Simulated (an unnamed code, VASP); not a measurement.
# C20N in two plane-wave programs, part 2 of 3

Aim: how closely do two programs agree when they are given the same cell, functional and k mesh? Of the first pair: The cell is taken from a series of runs on this material, whose earlier steps may have relaxed, scaled, displaced or heated it; both programs get it as it stands.

VASP 6.6.1 and the unnamed code.

So far. Step 3 (VASP: single point, r2SCAN, pair 1): The run ends at a pressure of 1.44 GPa, with forces up to 0.038 eV/Å.

## 5. The unnamed code: single point, r2SCAN, pair 2

Level of this step: the unnamed code beside VASP: Kohn-Sham DFT, plane waves, r2SCAN (unnamed code).

With cell and atoms fixed, the geometry can't cause a difference; cores, projectors, grids and the points listed under the comparison can.

The cell is taken from a series of runs on this material, whose earlier steps may have relaxed, scaled, displaced or heated it; both programs get it as it stands.

The input, input.yaml:

```yaml
crystal:
  lattice:
    - [7.12053983, 0.0, 0.0]
    - [0.0, 7.12053983, 0.0]
    - [0.0, 0.0, 7.12053983]
  atoms:
    - { symbol: C, position: [-0.000944757, -0.001461057, 0.251168674] }
    - { symbol: C, position: [-0.001111397, 0.2498447, -0.000557977] }
    - { symbol: C, position: [0.250361913, -0.001626717, -0.000556281] }
    - { symbol: "N", position: [0.23862321, 0.238108406, 0.239570533] }
    - { symbol: C, position: [0.126388835, 0.125867713, 0.368779001] }
    - { symbol: C, position: [0.126450578, 0.369180932, 0.125775818] }
    - { symbol: C, position: [0.369705147, 0.125932004, 0.1257787] }
    - { symbol: C, position: [0.000433642, -8.3219e-05, 0.750224744] }
    - { symbol: C, position: [0.003042061, 0.252163429, 0.497392706] }
    - { symbol: C, position: [0.252683078, 0.002525221, 0.497392175] }
    - { symbol: C, position: [0.252629153, 0.252110252, 0.747820123] }
    - { symbol: C, position: [0.125415561, 0.124894728, 0.872888657] }
    - { symbol: C, position: [0.126840121, 0.379538585, 0.622754743] }
    - { symbol: C, position: [0.380061736, 0.126318179, 0.622755933] }
    - { symbol: C, position: [0.375233406, 0.374712122, 0.875108999] }
    - { symbol: C, position: [0.003060023, 0.496613899, 0.252630552] }
    - { symbol: C, position: [0.000566922, 0.748858153, 0.001546101] }
    - { symbol: C, position: [0.252180465, 0.497737333, 0.002879521] }
    - { symbol: C, position: [0.252326533, 0.747100373, 0.251889728] }
    - { symbol: C, position: [0.127618977, 0.622240511, 0.37819402] }
    - { symbol: C, position: [0.125305117, 0.872999088, 0.125484986] }
    - { symbol: C, position: [0.379619229, 0.622322402, 0.126299173] }
    - { symbol: C, position: [0.375300549, 0.874009761, 0.374316973] }
    - { symbol: C, position: [-0.00109009, 0.49958506, 0.751960456] }
    - { symbol: C, position: [-0.0008245, 0.750500731, 0.500743376] }
    - { symbol: "N", position: [0.237955589, 0.511529136, 0.513591633] }
    - { symbol: C, position: [0.250135644, 0.750953562, 0.75201832] }
    - { symbol: C, position: [0.125307963, 0.623770548, 0.876248626] }
    - { symbol: C, position: [0.125702006, 0.87617906, 0.624104419] }
    - { symbol: C, position: [0.37055793, 0.623081509, 0.622856678] }
    - { symbol: C, position: [0.375358316, 0.875208801, 0.873685152] }
    - { symbol: C, position: [0.497133115, 0.002543223, 0.252632065] }
    - { symbol: C, position: [0.498255799, 0.251663667, 0.002880673] }
    - { symbol: C, position: [0.74937438, 5.0228e-05, 0.001546243] }
    - { symbol: C, position: [0.747617091, 0.251809339, 0.251890475] }
    - { symbol: C, position: [0.622762243, 0.127097484, 0.378196347] }
    - { symbol: C, position: [0.622843766, 0.379099318, 0.126299839] }
    - { symbol: C, position: [0.873518548, 0.124784281, 0.125484492] }
    - { symbol: C, position: [0.874530956, 0.374779113, 0.374317019] }
    - { symbol: C, position: [0.500100649, -0.001606243, 0.751960032] }
    - { symbol: "N", position: [0.512044626, 0.237442015, 0.513590156] }
    - { symbol: C, position: [0.751016591, -0.001341434, 0.50074238] }
    - { symbol: C, position: [0.75147119, 0.249619276, 0.752019191] }
    - { symbol: C, position: [0.624291608, 0.124787317, 0.87624941] }
    - { symbol: C, position: [0.623605732, 0.370031908, 0.622859927] }
    - { symbol: C, position: [0.876699323, 0.12518058, 0.624104626] }
    - { symbol: C, position: [0.875730325, 0.374835264, 0.873685255] }
    - { symbol: C, position: [0.509881247, 0.509366368, 0.241494011] }
    - { symbol: C, position: [0.499299059, 0.751025372, -0.000892585] }
    - { symbol: C, position: [0.751541775, 0.498783159, -0.000891958] }
    - { symbol: C, position: [0.751923971, 0.751406749, 0.251655365] }
    - { symbol: C, position: [0.623133431, 0.622611015, 0.369924829] }
    - { symbol: C, position: [0.624669195, 0.87598634, 0.125306093] }
    - { symbol: C, position: [0.876506821, 0.624149328, 0.125305868] }
    - { symbol: C, position: [0.875735047, 0.875213392, 0.373848566] }
    - { symbol: C, position: [0.497534155, 0.497014162, 0.747844245] }
    - { symbol: C, position: [0.498456768, 0.747375181, 0.498321523] }
    - { symbol: C, position: [0.747893187, 0.497937231, 0.49832219] }
    - { symbol: C, position: [0.74947409, 0.748957107, 0.750259973] }
    - { symbol: C, position: [0.624726302, 0.624206489, 0.873194228] }
    - { symbol: C, position: [0.624124754, 0.873227482, 0.624374508] }
    - { symbol: C, position: [0.873748386, 0.623603964, 0.624374301] }
    - { symbol: C, position: [0.874854717, 0.874334207, 0.875041125] }
basis:
  ecutwfc: 500
  xc_grid: 2
hamiltonian:
  xc: r2scan
kpoints:
  mp_grid: { grid: [1, 1, 1] }
magnetization:
  spin_polarized: true
  initial_magnetization: 1
  spin_locking: { lock_magnetization: hard }
scf:
  occupations: { method: fermi_dirac, width: 0.01 }
  max_iter: 120
  n_extra_bands: 20
  lower_state_search: "off"
output:
  forces: true
checkpoint:
  read: "../ground.run"
  write: "../ground_at_excited.run"
  compress: false
  write_wavefunctions: true
  write_every: 100000
```

The run is started by

```console
dft run input.yaml --threads 2 --pin off --max-ram 3768MiB --backend cpu --events-out ev --progress --plain --runs-dir out
```

Numbers of over 12 decimals in the logs are rounded to 6 here.

The program printed:

```text
Warning: the atoms were moved onto the symmetric positions of the space group found under crystal.symmetry.tolerance 1.0e-5 (fractional; no operation is sought that the atoms, as they stand in a round, miss by more than twice it, and no atom is moved by as much as it), and the run uses the moved positions. Before a round's move an operation carried an atom to 6.55e-5 Å from where it should land, the largest such dist [...]
[...]
Free energy (F): -16237.354822 eV
[...]
atom   5  C     -0.04523886    -0.04523886     0.47010150
  atom   6  C     -0.16429143    -0.06283588     0.14554848
  atom   7  C     -0.06283588    -0.16429143     0.14554848
  atom   8  C      0.05694847     0.05694847    -0.38047666
[...]
atom  60  C     -0.01158233    -0.01158233     0.17870142
  atom  61  C      0.15676539    -0.05740142     0.32325590
  atom  62  C     -0.05740142     0.15676539     0.32325590
  atom  63  C      0.02109049     0.02109049     0.24321667
  max |Σ_I F_I| component: 2.47e-4 eV/Å
--- Band table (eV) ---
[...]
[key lines of the parts left out:]
Fermi energy:    14.806059 (↑ 15.643155, ↓ 14.747920) eV
```

Wall time 11 s (2 threads of Intel Xeon Gold 6455B (Sapphire Rapids), shared host); peak memory 0.9 GiB.

## 6. VASP: single point, r2SCAN, pair 2

The same cell, functional, mesh and smearing now go to VASP, with its own data sets.

The input, INCAR:

```
SYSTEM = C20N
PREC = Accurate
ENCUT = 580
EDIFF = 1E-06
NELM = 200
ISMEAR = -1
SIGMA = 0.01
LREAL = Auto
ALGO = Normal
METAGGA = R2SCAN
LASPH = .TRUE.
NBANDS = 176
ISPIN = 2
MAGMOM = 0 0 0 0 -0 -0 0 0 0 0 0 0 0 -0 0 0 0.01 0.01 -0 -0 -0.01 -0 0 0 0 -0 0 -0 0 0 0.01 0 0.01 -0 -0.01 -0 -0 0 0 0 -0 -0 0 0 0.32 0.03 0.03 0.03 -0.01 -0 -0 0 0 0.01 0.01 0 -0 -0 -0 0 0.02 0.02 0.02
LORBIT = 11
LWAVE = .FALSE.
LCHARG = .FALSE.
ISIF = 2
NUPDOWN = 1
GGA_COMPAT = .FALSE.
LMIXTAU = .TRUE.
NCORE = 2
```

The input, POSCAR:

```
C20N
1.0
    7.1205398264      0.0000000000      0.0000000000
    0.0000000000      7.1205398264      0.0000000000
    0.0000000000      0.0000000000      7.1205398264
C N
60 3
Direct
    0.9990544950      0.9985396910      0.2511686742
    0.9988883452      0.2498459048      0.9994428710
    0.2503607088      0.9983735412      0.9994428710
    0.1263856757      0.1258708717      0.3687790006
    0.1264486932      0.3691856374      0.1257772589
    0.3697004414      0.1259338892      0.1257772589
    0.0004326133      0.9999178092      0.7502247439
    0.0030410431      0.2521658513      0.4973924406
    0.2526806554      0.0025262391      0.4973924406
    0.2526271042      0.2521123002      0.7478201229
    0.1254125463      0.1248977423      0.8728886565
    0.1268365522      0.3795427587      0.6227553382
    0.3800575626      0.1263217482      0.6227553382
    0.3752301659      0.3747153619      0.8751089988
    0.0030590247      0.4966161053      0.2526313085
    0.0005659772      0.7488588648      0.0015461717
    0.2521794680      0.4977391641      0.0028800966
    0.2523253381      0.7471013301      0.2518901016
    0.1276156325      0.6222439748      0.3781951835
    0.1253021014      0.8730014160      0.1254847394
    0.3796166756      0.6223256819      0.1262995062
    0.3752972330      0.8740129566      0.3743169960
    0.9989092358      0.4995854525      0.7519602438
    0.9991744350      0.7505012591      0.5007428780
    0.2501348618      0.7509549740      0.7520187556
    0.1253050418      0.6237736758      0.8762490180
    0.1256986948      0.8761817895      0.6241045224
    0.3705523208      0.6230862182      0.6228583028
    0.3753541920      0.8752121610      0.8736852036
    0.4971309093      0.0025442207      0.2526313085
    0.4982539680      0.2516646640      0.0028800966
    0.7493736688      0.0000511732      0.0015461717
    0.7476161342      0.2518105341      0.2518901016
    0.6227587788      0.1271008285      0.3781951835
    0.6228404859      0.3791018716      0.1262995062
    0.8735162200      0.1247872974      0.1254847394
    0.8745277606      0.3747824290      0.3743169960
    0.5001002565      0.9983944317      0.7519602438
    0.7510160632      0.9986596310      0.5007428780
    0.7514697780      0.2496200578      0.7520187556
    0.6242884798      0.1247902378      0.8762490180
    0.6236010222      0.3700375168      0.6228583028
    0.8766965935      0.1251838907      0.6241045224
    0.8757269650      0.3748393880      0.8736852036
    0.5098812098      0.5093664058      0.2414940109
    0.4992985114      0.7510261717      0.9991077281
    0.7515409757      0.4987837073      0.9991077281
    0.7519227618      0.7514079578      0.2516553650
    0.6231296251      0.6226148211      0.3699248292
    0.6246666637      0.8759891786      0.1253059806
    0.8765039826      0.6241518597      0.1253059806
    0.8757316216      0.8752168176      0.3738485656
    0.4975315603      0.4970167563      0.7478442448
    0.4984544012      0.7473767822      0.4983218568
    0.7478915862      0.4979395972      0.4983218568
    0.7494730001      0.7489581960      0.7502599727
    0.6247237976      0.6242089936      0.8731942280
    0.6241217606      0.8732305316      0.6243744050
    0.8737453356      0.6236069566      0.6243744050
    0.8748518643      0.8743370603      0.8750411251
    0.2386232101      0.2381084061      0.2395705331
    0.2379562037      0.5115294790      0.5135908947
    0.5120442830      0.2374413996      0.5135908947
```

The input, KPOINTS:

```
Automatic mesh
0
Gamma
1 1 1
0 0 0
```

PAW data sets: C and N (PBE family, release 64).

The run is started by

```console
mpirun -np 8 vasp_gam
```

The program printed:

```text
[banner, memory and clock lines left out]
running    8 mpi-ranks, on    1 nodes
[...]
[... a notice as in an earlier step ...]

 LDA part: xc-table for (None), standard interpolation
 POSCAR, INCAR and KPOINTS ok, starting setup
[...]
entering main loop
       N       E                     dE             d eps       ncg     rms          rms(c)
DAV:   1     0.191107332601E+04    0.19111E+04   -0.17117E+05   704   0.170E+03
DAV:   2    -0.494101259725E+03   -0.24052E+04   -0.22320E+04   944   0.377E+02
DAV:   3    -0.678860112539E+03   -0.18476E+03   -0.18195E+03   888   0.103E+02
DAV:   4    -0.682861177417E+03   -0.40011E+01   -0.39810E+01   864   0.161E+01
[...]
DAV:  17    -0.606974696212E+03   -0.25746E-04   -0.33574E-05   864   0.178E-02    0.134E-02
DAV:  18    -0.606974706291E+03   -0.10079E-04   -0.40484E-06   736   0.703E-03    0.162E-03
DAV:  19    -0.606974705377E+03    0.91451E-06   -0.78341E-07   456   0.293E-03
   1 F= -.60697471E+03 E0= -.60697471E+03  d E =-.659390E-11  mag=     1.0000
```

Parts of OUTCAR (step 6):

```text
  FREE ENERGIE OF THE ION-ELECTRON SYSTEM (eV)
  ---------------------------------------------------
  free  energy   TOTEN  =      -606.9747053765 eV

  energy  without entropy=     -606.9747053765  energy(sigma->0) =     -606.97470538

 magnetization (x)
# of ion       s       p       d       tot
------------------------------------------
    1        0.000   0.006   0.000   0.006
    2        0.000   0.001   0.000   0.001
    3        0.000   0.001   0.000   0.001
    4       -0.000   0.003   0.000   0.003
    5       -0.000  -0.002   0.000  -0.002
    6       -0.000  -0.002   0.000  -0.002
    7        0.000   0.001   0.000   0.001
    8        0.000   0.002   0.000   0.002
    9        0.000   0.002   0.000   0.002
   10        0.000   0.001   0.000   0.002
   11        0.000   0.000   0.000   0.000
   12       -0.000   0.003   0.000   0.003
   13       -0.000   0.003   0.000   0.003
[...]
--------------------------------------------------
tot          0.077   0.585   0.000   0.662

[... 1 part as in an earlier step ...]
```

The run ends at a pressure of 1.60 GPa, with forces up to 1.8 eV/Å.

## 7. Comparison

Compared:

| quantity | unnamed code | VASP | difference |
| --- | --- | --- | --- |
| total moment, fixed by the input (μB) | 1.00 | 1.00 | 0.00 |
| moment on C45 (μB) | 0.32 | 0.45 | -0.12 |

Forces on 10 of the 63 atoms, those with the largest forces and the largest differences (eV/Å; atoms numbered as in POSCAR):

| atom | unnamed code x, y, z | VASP x, y, z |
| --- | --- | --- |
| C4 | -0.045, -0.045, 0.470 | -0.052, -0.052, 0.507 |
| C12 | -0.158, 0.065, 0.520 | -0.167, 0.029, 0.529 |
| C13 | 0.065, -0.158, 0.520 | 0.029, -0.167, 0.529 |
| C21 | -1.262, 0.182, 0.252 | -1.285, 0.182, 0.250 |
| C34 | 0.338, -0.425, 0.865 | 0.345, -0.432, 0.835 |
| C35 | 0.182, -1.262, 0.252 | 0.182, -1.285, 0.250 |
| C45 | 0.417, 0.417, -1.029 | 0.407, 0.407, -1.020 |
| C49 | 0.253, 0.253, 1.706 | 0.256, 0.256, 1.731 |
| N62 | 0.487, -0.006, -0.960 | 0.501, -0.018, -0.980 |
| N63 | -0.006, 0.487, -0.960 | -0.018, 0.501, -0.980 |

The forces differ by 9.9 meV/Å r.m.s., which is 2.8 % of the r.m.s. force of 0.352 eV/Å (both taken over all components).

## 8. The unnamed code: relaxation, r2SCAN

The two programs are compared at the cell with which this relaxation starts, whose forces are those of its first step.

The structure compared here is the start of the unnamed-code relaxation; VASP solves that cell, so the two are compared at the walk's first step.

The input, input.yaml:

```yaml
relax:
  f_tol: 0.02
  max_steps: 80
  random_displacement: { amplitude: 0.02, seed: 688 }
crystal:
  lattice:
    - [7.12053983, 0.0, 0.0]
    - [0.0, 7.12053983, 0.0]
    - [0.0, 0.0, 7.12053983]
  atoms:
    - { symbol: C, position: [0.0, 0.0, 0.25] }
    - { symbol: C, position: [0.0, 0.25, 0.0] }
    - { symbol: C, position: [0.25, 0.0, 0.0] }
    - { symbol: "N", position: [0.25, 0.25, 0.25] }
    - { symbol: C, position: [0.125, 0.125, 0.375] }
    - { symbol: C, position: [0.125, 0.375, 0.125] }
    - { symbol: C, position: [0.375, 0.125, 0.125] }
    - { symbol: C, position: [0.0, 0.0, 0.75] }
    - { symbol: C, position: [0.0, 0.25, 0.5] }
    - { symbol: C, position: [0.25, 0.0, 0.5] }
    - { symbol: C, position: [0.25, 0.25, 0.75] }
    - { symbol: C, position: [0.125, 0.125, 0.875] }
    - { symbol: C, position: [0.125, 0.375, 0.625] }
    - { symbol: C, position: [0.375, 0.125, 0.625] }
    - { symbol: C, position: [0.375, 0.375, 0.875] }
    - { symbol: C, position: [0.0, 0.5, 0.25] }
    - { symbol: C, position: [0.0, 0.75, 0.0] }
    - { symbol: C, position: [0.25, 0.5, 0.0] }
    - { symbol: C, position: [0.25, 0.75, 0.25] }
    - { symbol: C, position: [0.125, 0.625, 0.375] }
    - { symbol: C, position: [0.125, 0.875, 0.125] }
    - { symbol: C, position: [0.375, 0.625, 0.125] }
    - { symbol: C, position: [0.375, 0.875, 0.375] }
    - { symbol: C, position: [0.0, 0.5, 0.75] }
    - { symbol: C, position: [0.0, 0.75, 0.5] }
    - { symbol: "N", position: [0.25, 0.5, 0.5] }
    - { symbol: C, position: [0.25, 0.75, 0.75] }
    - { symbol: C, position: [0.125, 0.625, 0.875] }
    - { symbol: C, position: [0.125, 0.875, 0.625] }
    - { symbol: C, position: [0.375, 0.625, 0.625] }
    - { symbol: C, position: [0.375, 0.875, 0.875] }
    - { symbol: C, position: [0.5, 0.0, 0.25] }
    - { symbol: C, position: [0.5, 0.25, 0.0] }
    - { symbol: C, position: [0.75, 0.0, 0.0] }
    - { symbol: C, position: [0.75, 0.25, 0.25] }
    - { symbol: C, position: [0.625, 0.125, 0.375] }
    - { symbol: C, position: [0.625, 0.375, 0.125] }
    - { symbol: C, position: [0.875, 0.125, 0.125] }
    - { symbol: C, position: [0.875, 0.375, 0.375] }
    - { symbol: C, position: [0.5, 0.0, 0.75] }
    - { symbol: "N", position: [0.5, 0.25, 0.5] }
    - { symbol: C, position: [0.75, 0.0, 0.5] }
    - { symbol: C, position: [0.75, 0.25, 0.75] }
    - { symbol: C, position: [0.625, 0.125, 0.875] }
    - { symbol: C, position: [0.625, 0.375, 0.625] }
    - { symbol: C, position: [0.875, 0.125, 0.625] }
    - { symbol: C, position: [0.875, 0.375, 0.875] }
    - { symbol: C, position: [0.5, 0.5, 0.25] }
    - { symbol: C, position: [0.5, 0.75, 0.0] }
    - { symbol: C, position: [0.75, 0.5, 0.0] }
    - { symbol: C, position: [0.75, 0.75, 0.25] }
    - { symbol: C, position: [0.625, 0.625, 0.375] }
    - { symbol: C, position: [0.625, 0.875, 0.125] }
    - { symbol: C, position: [0.875, 0.625, 0.125] }
    - { symbol: C, position: [0.875, 0.875, 0.375] }
    - { symbol: C, position: [0.5, 0.5, 0.75] }
    - { symbol: C, position: [0.5, 0.75, 0.5] }
    - { symbol: C, position: [0.75, 0.5, 0.5] }
    - { symbol: C, position: [0.75, 0.75, 0.75] }
    - { symbol: C, position: [0.625, 0.625, 0.875] }
    - { symbol: C, position: [0.625, 0.875, 0.625] }
    - { symbol: C, position: [0.875, 0.625, 0.625] }
    - { symbol: C, position: [0.875, 0.875, 0.875] }
basis:
  ecutwfc: 500
  xc_grid: 2
hamiltonian:
  xc: r2scan
kpoints:
  mp_grid: { grid: [1, 1, 1] }
magnetization:
  spin_polarized: true
  initial_magnetization: 1
  spin_locking: { lock_magnetization: hard }
scf:
  occupations: { method: fermi_dirac, width: 0.01 }
  max_iter: 120
output:
  forces: true
checkpoint:
  write: "../relax.run"
  compress: false
  write_wavefunctions: true
  write_every: 100000
```

The run is started by

```console
dft run input.yaml --threads 2 --pin off --max-ram 3768MiB --backend cpu --events-out ev --progress --plain --runs-dir out
```

The program printed:

```text
[...]
Crystal: 63 atoms, lattice volume = 361.026 Å³
Basis set: ecut = 500 eV, 9093 PW (Γ), exchange–correlation on 108×108×108 points (8 copies of the dense FFT grid, shifted against one another)
Bands: 191, of which v1, the nominal top of the filled ones, is band 128 counted from 1 (127 counted from 0)
Symmetry: 1 space group operations
k-points: 1
[...]
Starting moments: Σ|m| = 1 μB on 63 of 63 sites
[...]
- { symbol: C, position: [0.125798, 0.369201, 0.125590] }
    - { symbol: C, position: [0.369720, 0.125282, 0.125575] }
    - { symbol: C, position: [0.00077072, 0.000247782, 0.749399] }
    - { symbol: C, position: [0.00344225, 0.252447, 0.497196] }
[...]
- { symbol: N, position: [0.240427, 0.511277, 0.509736] }
[...]
- { symbol: N, position: [0.511821, 0.239905, 0.509758] }
[...]
- { symbol: C, position: [0.624335, 0.623804, 0.873958] }
    - { symbol: C, position: [0.624646, 0.873221, 0.625466] }
    - { symbol: C, position: [0.873723, 0.624124, 0.625474] }
    - { symbol: C, position: [0.874906, 0.874395, 0.875249] }
```

Elapsed: 60 s, on 2 threads of Intel Xeon Gold 6455B (Sapphire Rapids), shared host; peak memory 0.96 GiB.

[end of part 2 of 3]

[Lines on the potential files, build, host, timing and source positions are cut from VASP's logs without a mark.]

[Logs are printed without paths, hosts, clocks, repeated set-up lines and the standing remarks that a program may print on its own settings, such as how far it seeks lower states.]

[Hosts, paths, dates, database ids (printed as entryN), source tags and the programs' standing remarks are cut or masked in the printed files.]

[VASP runs that did not converge can be left out without a line of their own.]
